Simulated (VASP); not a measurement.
## Dynamics of TaAs at finite temperature

Aim: follow TaAs in time and read averages from the run. The start is a computed cell from the Materials Project.

Program: VASP 6.6.1. Level of theory: PBE; plane waves and PAW (Ta, As). Results are calculated unless marked as measured.

Report form: the programs' logs are mostly left out.

## 1. Starting point

It takes space group I4_1md (No. 109, tetragonal). The conventional cell has a = 3.444 Å, b = 3.444 Å, c = 11.736 Å, α = 90.00°, β = 90.00°, γ = 90.00°. Nearest to Ta lie 6 As at 2.61 to 2.62 Å. As has 6 Ta at 2.61 to 2.62 Å nearest. Farther neighbours are not listed.

Coordinates:

```cif
data_structure
_symmetry_space_group_name_H-M 'I4_1md'
_symmetry_Int_Tables_number 109
_cell_length_a 3.4436
_cell_length_b 3.4436
_cell_length_c 11.7359
_cell_angle_alpha 90.000
_cell_angle_beta 90.000
_cell_angle_gamma 90.000
_cell_volume 139.17
loop_
_atom_site_label
_atom_site_type_symbol
_atom_site_symmetry_multiplicity
_atom_site_Wyckoff_symbol
_atom_site_fract_x
_atom_site_fract_y
_atom_site_fract_z
_atom_site_occupancy
Ta1 Ta 4 a 0.00000 0.00000 0.24997 1
As1 As 4 a 0.00000 0.00000 0.83263 1
```

## 2. Relax the host

First cell and atoms are relaxed at a raised cutoff, so that later runs start from this functional's own cell.

File INCAR:

```
SYSTEM = TaAs
PREC = Accurate
ENCUT = 350
EDIFF = 1E-06
NELM = 120
ISMEAR = 0
SIGMA = 0.1
LREAL = .FALSE.
ALGO = Normal
GGA = PE
NBANDS = 16
LASPH = .TRUE.
LORBIT = 11
LWAVE = .FALSE.
LCHARG = .FALSE.
KPAR = 4
IBRION = 2
NSW = 40
ISIF = 3
EDIFFG = -0.02
POTIM = 0.4
```

File POSCAR:

```
TaAs
1.0
   -1.7218133622      1.7218133622      5.8679415361
    1.7218133622     -1.7218133622      5.8679415361
    1.7218133622      1.7218133622     -5.8679415361
Ta As
2 2
Direct
    0.4999673000      0.4999673000      0.0000000000
    0.2499673000      0.7499673000      0.5000000000
    0.0826321200      0.0826321200      0.0000000000
    0.8326321200      0.3326321200      0.5000000000
```

File KPOINTS:

```
Automatic mesh
0
Gamma
8 8 8
0 0 0
```

The projector-augmented-wave data sets are Ta and As (PBE family, release 64).

On the command line:

```bash
mpirun -np 4 vasp_std
```

It took 27 s on 4 MPI ranks of Intel Xeon 6975P-C (Granite Rapids), shared host; peak memory 1.1 GiB.

The data set Ta keeps the semicore shell frozen, which is cheaper and a little less accurate. The run keeps the 8 symmetry operations of its start, so it cannot find a distortion of lower symmetry.

Relaxation path:

```tsv
step	energy less that of the first step (eV)	largest force (eV/Å)	pressure (GPa)	volume (Å³)
1	0.0000	0.0289	1.74	69.59
2	0.0028	0.0124	-2.28	71.12
3	-0.0036	0.0219	-0.02	70.24
4	-0.0036	0.0218	-0.05	70.25
5	-0.0038	0.0119	-0.04	70.23
```

```tsv
conventional cell, symmetrised	before	after	change
a (Å)	3.444	3.457	+0.4 %
b (Å)	3.444	3.457	+0.4 %
c (Å)	11.736	11.754	+0.2 %
volume (Å³/atom)	17.40	17.56	+0.9 %
```

Final coordinates:

```xyz
4
Lattice="-1.7285 1.7285 5.8768 1.7285 -1.7285 5.8768 1.7285 1.7285 -5.8768" Properties=species:S:1:pos:R:3 pbc="T T T"
Ta    0.0000    0.0000    5.8777
Ta    1.7285    0.0000    2.9393
As    0.0000    0.0000    0.9700
As    0.0000    1.7285    3.9084
```

This step gave:

- electronic cycles: 30
- electrons: 20
- free energy (TOTEN): -35.19 eV
- energy at zero smearing: -35.19 eV
- Fermi energy: 7.022 eV
- labelled metallic, from the levels on this mesh: yes

The run ended after 5 ionic steps, 0.004 eV below its first step, once forces and stress met EDIFFG = -0.02.

## 3. Molecular dynamics

System of this step: TaAs. Symmetry: I4_1md, No. 109, tetragonal system. Conventional cell: a = 3.457 Å, b = 3.457 Å, c = 11.754 Å, α = 90.00°, β = 90.00°, γ = 90.00°. Ta has 6 As at 2.62 to 2.63 Å nearest. Nearest to As lie 6 Ta at 2.62 to 2.63 Å. Farther neighbours are not listed.

Few k-points, a looser threshold and, at fixed cell, a modest cutoff make many steps affordable, at some cost in the accuracy of forces and more in that of pressure. The electronic smearing is set to the highest ionic temperature of the stage, and to no less than 300 K.

File INCAR:

```
SYSTEM = TaAs
PREC = Normal
ENCUT = 220
EDIFF = 1E-04
NELM = 120
ISMEAR = -1
SIGMA = 0.0431
LREAL = Auto
ALGO = VeryFast
GGA = PE
NBANDS = 104
LASPH = .TRUE.
LWAVE = .FALSE.
LCHARG = .FALSE.
KPAR = 4
IBRION = 0
NSW = 150
POTIM = 2
TEBEG = 500
TEEND = 500
ISYM = 0
ISIF = 2
NELMIN = 4
MAXMIX = 40
NBLOCK = 1
RANDOM_SEED = 249183 0 0
NWRITE = 1
MDALGO = 4
NHC_NCHAINS = 3
NHC_PERIOD = 40
```

File POSCAR:

```
TaAs
1.0
    5.1855531747     -1.7285177249     -5.8768196879
   -1.7285177249      5.1855531747     -5.8768196879
   -3.4570354498     -3.4570354498     35.2609181274
Ta As
16 16
Direct
    0.2500367910      0.2500367910      0.2500367910
    0.7500367910      0.7500367910      0.2500367910
    0.7500367910      0.2500367910      0.5000367910
    0.2500367910      0.7500367910      0.5000367910
    0.2500367910      0.2500367910      0.7500367910
    0.7500367910      0.7500367910      0.7500367910
    0.7500367910      0.2500367910      0.0000367910
    0.2500367910      0.7500367910      0.0000367910
    0.6250367910      0.3750367910      0.2500367910
    0.1250367910      0.8750367910      0.2500367910
    0.1250367910      0.3750367910      0.5000367910
    0.6250367910      0.8750367910      0.5000367910
    0.6250367910      0.3750367910      0.7500367910
    0.1250367910      0.8750367910      0.7500367910
    0.1250367910      0.3750367910      0.0000367910
    0.6250367910      0.8750367910      0.0000367910
    0.0412629190      0.0412629190      0.0412629190
    0.5412629190      0.5412629190      0.0412629190
    0.5412629190      0.0412629190      0.2912629190
    0.0412629190      0.5412629190      0.2912629190
    0.0412629190      0.0412629190      0.5412629190
    0.5412629190      0.5412629190      0.5412629190
    0.5412629190      0.0412629190      0.7912629190
    0.0412629190      0.5412629190      0.7912629190
    0.4162629190      0.6662629190      0.2912629190
    0.9162629190      0.1662629190      0.2912629190
    0.9162629190      0.6662629190      0.5412629190
    0.4162629190      0.1662629190      0.5412629190
    0.4162629190      0.6662629190      0.7912629190
    0.9162629190      0.1662629190      0.7912629190
    0.9162629190      0.6662629190      0.0412629190
    0.4162629190      0.1662629190      0.0412629190
```

File KPOINTS:

```
Automatic mesh
0
Gamma
2 2 2
0 0 0
```

On the command line:

```bash
mpirun -np 4 vasp_std
```

The job ended after 84 min (4 MPI ranks; peak memory 2.4 GiB; 4.5 h of CPU time).

The trajectory, sampled:

```tsv
time (fs)	T (K)	potential (meV/atom)
2.0	500	0.0
22.0	294	26.1
42.0	116	49.5
62.0	250	35.8
82.0	294	35.7
102.0	185	52.6
122.0	300	41.1
142.0	507	21.0
160.0	355	44.7
180.0	224	64.5
200.0	518	33.8
220.0	579	33.6
240.0	359	65.4
260.0	335	72.0
280.0	457	62.3
300.0	429	71.9
```

Mean square displacement at the end: Ta 0.015 Å², As 0.012 Å².

Positions (Å) and forces (eV/Å) at 300.0 fs:

```xyz
32
Lattice="5.186 -1.729 -5.877 -1.729 5.186 -5.877 -3.457 -3.457 35.261" Properties=species:S:1:pos:R:3:forces:R:3 pbc="T T T"
Ta   -0.107   -0.051    5.817    0.676    1.004    1.561
Ta    1.788    1.700    0.057   -0.061    0.055   -0.507
Ta    1.769   -1.855   11.806   -1.403    1.709   -0.596
Ta   -1.730    1.840   11.700   -0.078   -1.416    0.048
Ta   -1.640   -1.607   23.404   -1.109   -1.066    1.536
Ta   -0.098    0.044   17.635    0.713   -1.120   -0.357
Ta    3.525   -0.006   -5.892   -1.609   -1.161    0.723
Ta   -3.464   -0.037   29.375    0.055    0.809    0.727
Ta    1.767   -0.083    2.974   -0.880    0.293    0.367
Ta   -1.622    3.508    2.802   -0.760   -0.826    1.383
Ta   -1.694    0.068   14.691   -1.140   -1.297   -0.705
Ta    0.045    1.817    8.906   -0.369   -1.767   -0.804
Ta   -0.080   -1.597   20.571    0.885   -0.928   -0.064
Ta   -3.465    1.647   20.544   -0.563    1.985    0.042
Ta    0.036    1.720   -2.917   -1.311   -0.094   -0.185
Ta   -1.805   -0.130   26.556    1.079    1.119   -1.159
As    0.019    0.091    0.996    0.025   -1.252    0.649
As    1.675    1.617   -4.856    0.639    0.568   -0.939
As    1.684   -1.765    6.680    1.776    1.248    1.137
As   -1.730    1.667    6.984    0.216    0.106   -1.130
As   -1.760   -1.713   18.585    0.398   -1.118    0.371
As   -0.040    0.045   12.711    0.876    0.212   -0.394
As   -0.071   -3.462   24.438    0.298    0.560    0.674
As   -3.492    0.015   24.496    0.477    0.256   -0.129
As   -0.016    1.674    3.912    0.129    0.500   -0.661
As    3.497   -1.858    3.901    0.593    1.426    0.468
As    1.786   -0.037    9.805   -0.626    0.505    0.126
As   -0.019   -1.714   15.589   -0.558    0.267    0.728
As   -1.782    0.050   21.517    0.969    0.649    0.121
As    1.576   -3.395   21.573    0.847   -0.816   -0.437
As    3.448    1.689   -7.700   -0.213   -0.340   -2.742
As    1.796    0.031   -1.964    0.035   -0.071    0.141
```

This step gave:

```yaml
electronic_cycles: 617
electrons: 160
mean_temperature_over_the_second_half: 407.3 K
mean_potential_energy_over_the_second_half: -8.736 eV/atom
```

From every step, with the plain mean of all displacements taken off; figures from the saved frames alone differ a little. Table of mean square displacement by time:

```tsv
time (fs)	Ta (Å²)	As (Å²)
10	7.0e-4	0.0014
20	0.0026	0.0046
30	0.0051	0.0076
40	0.0075	0.0087
50	0.0094	0.0077
60	0.0105	0.0063
70	0.011	0.006
80	0.0109	0.0078
90	0.0104	0.0109
100	0.0095	0.0133
110	0.0084	0.0134
120	0.0073	0.0108
130	0.0064	0.0072
140	0.0061	0.0048
150	0.0064	0.0052
160	0.007	0.0077
170	0.0074	0.0098
180	0.0072	0.0097
190	0.0065	0.0077
200	0.0056	0.006
210	0.0052	0.0068
220	0.0057	0.0105
230	0.0071	0.0153
240	0.0094	0.0187
250	0.0121	0.0189
260	0.0146	0.0162
270	0.0165	0.0123
280	0.0174	0.0097
290	0.0169	0.0097
```

No pair distribution is given: the count made for it misses images in a cell this skewed or flat.

## 4. Summary of results

```json
{
  "stage 1 (nhc, 500 to 500 K)": "mean temperature over the second half 407 K"
}
```

Over the second half of the last stage the temperature averages 407 K, against a target of 500 K at its end. The stage lasts 298 fs, and over its second half the mean square displacements average 0.0099 Å² for Ta and 0.011 Å² for As. In the last stage some displacements still grow at the end, so the places and amplitudes are not settled. The run is short and the cell small, so averages carry sampling noise and a crystal can overheat past its melting point. The potential energy still drifts in the second half, so the averages are not those of equilibrium. The mean temperature lies 19 % under its target: the short run had not settled, so its averages are not those of equilibrium.

[Lines on the potential files, build, host, timing and source positions are cut from VASP's logs without a mark.]

[Logs are printed without paths, hosts, clocks, repeated set-up lines and the standing remarks that a program may print on its own settings, such as how far it seeks lower states.]

[Hosts, paths, dates, database ids (printed as entryN), source tags and the programs' standing remarks are cut or masked in the printed files.]

[Runs that stopped without an error message from VASP are left out.]
